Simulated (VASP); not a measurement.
**CuAu (L1_0): computed properties**

These are PBE GGA, VASP's PBE PAW potentials (set 64) (plane waves; VASP) values and carry that method's errors.

```yaml
space_group: P4/mmm (123)
cell: a = 2.8379 Å, b = 2.8379 Å, c = 3.7207 Å, α = 90.00°, β = 90.00°, γ = 90.00°
volume_per_atom: 14.98 Å³/atom
band gap (over mesh and band path): none (metal, semimetal or under 0.01 eV)
band_gap_with_spin_orbit_coupling: none (metallic)
density: 14.44 g/cm³
```

```xyz
2
Lattice="2.8379 0.0000 0.0000 0.0000 2.8379 0.0000 0.0000 0.0000 3.7207" Properties=species:S:1:pos:R:3 pbc="T T T"
Cu     0.0000     2.8379     3.7207
Au     1.4190     1.4190     1.8604
```

Measured: a 2.800 Å (computed value off by +1.4 %), as given by Niraj K. Nepal et al., Physical Review B (2019), arXiv:1905.09348; c 3.670 Å (computed value off by +1.4 %), as given by Mehl et al., (2016), arXiv:1607.02532. The calculation is for a static lattice, while the measured a, c hold thermal and zero-point effects, which are part of the difference. Unless said otherwise, spin-orbit coupling is left out, though it shifts the bands of the heavy elements here.

The compound is CuAu in the L1_0 structure. It was relaxed first. Symmetry was kept, so distortions that lower it aren't found.
